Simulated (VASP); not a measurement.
# Cr: energy at fixed spin moment

Cr, P6_3/mmc (no. 194), 2 atoms in the cell. PBE, fixed spin moment; PAW potentials Cr_pv (PBE set).

The cell is changed on purpose: volume scaled by 0.94.

Volume against the source cell: 0.94.

## Input

INCAR.step1:
```
PREC = Accurate ; ENCUT = 450
EDIFF = 1E-7 ; NELM = 200
ALGO = Normal ; ISMEAR = 1
SIGMA = 0.1 ; LREAL = False
LASPH = True ; LMAXMIX = 4
LORBIT = 11 ; LWAVE = False
LCHARG = False ; GGA = PE
ISPIN = 2 ; ISIF = 2
NUPDOWN = 0.0 ; MAGMOM = 0 0
```

INCAR.step2, as INCAR.step1 but for:
```
- NUPDOWN = 0.0
- MAGMOM = 0 0
+ NUPDOWN = 0.75
+ MAGMOM = 0.375 0.375
```

INCAR.step3 to INCAR.step9 change the same tags: MAGMOM = 0.75 0.75, 1.125 1.125, 1.5 1.5, 1.875 1.875, 2.25 2.25, 2.625 2.625, 3 3; NUPDOWN = 1.5, 2.25, 3.0, 3.75, 4.5, 5.25, 6.0.

INCAR.step10, as INCAR.step9 but for:
```
- NUPDOWN = 6.0
```

KPOINTS:
```
k-points
0
Gamma
  18 18 10
```

POSCAR:
```
Cr
1.0
    2.6585966991      0.0000000000      0.0000000000
   -1.3292983495      2.3024122798      0.0000000000
    0.0000000000      0.0000000000      4.3199747394
Cr
2
Direct
    0.6666666667      0.3333333333      0.7500000000
    0.3333333333      0.6666666667      0.2500000000
```

Commands (each step's output is kept before the next begins):
```
cat potpaw_PBE.64/Cr_pv/POTCAR > POTCAR
cp INCAR.step1 INCAR
mpirun -np 4 vasp_std > vasp.out
rm WAVECAR CHG
cp INCAR.step2 INCAR
mpirun -np 4 vasp_std > vasp.out
rm WAVECAR CHG
cp INCAR.step3 INCAR
mpirun -np 4 vasp_std > vasp.out
rm WAVECAR CHG
cp INCAR.step4 INCAR
mpirun -np 4 vasp_std > vasp.out
rm WAVECAR CHG
cp INCAR.step5 INCAR
mpirun -np 4 vasp_std > vasp.out
rm WAVECAR CHG
cp INCAR.step6 INCAR
mpirun -np 4 vasp_std > vasp.out
rm WAVECAR CHG
cp INCAR.step7 INCAR
mpirun -np 4 vasp_std > vasp.out
rm WAVECAR CHG
cp INCAR.step8 INCAR
mpirun -np 4 vasp_std > vasp.out
rm WAVECAR CHG
cp INCAR.step9 INCAR
mpirun -np 4 vasp_std > vasp.out
rm WAVECAR CHG
cp INCAR.step10 INCAR
mpirun -np 4 vasp_std > vasp.out
```

## Result

- Moment at the minimum, by a parabola through the lowest point and its neighbours (muB per cell): 1.17
- Energy there by the same parabola, against the smallest moment (meV/atom): -5.8
- Moment left free (muB per cell): 1.20

Energy at fixed total moment:

| Moment (muB per cell) | Energy (meV/atom) | Pressure (GPa) |
|---|---|---|
| 0.00 | 0.0 | -20.9 |
| 0.75 | -3.7 | -20.6 |
| 1.50 | -4.5 | -19.2 |
| 2.25 | 7.9 | -16.6 |
| 3.00 | 48.7 | -12.7 |
| 3.75 | 120.6 | -7.3 |
| 4.50 | 250.2 | -0.4 |
| 5.25 | 467.3 | 8.4 |
| 6.00 | 723.6 | 18.1 |

VASP 6.6.1 took 238 s on 4 cores (Intel Xeon 6975P-C (Granite Rapids)), a shared host.
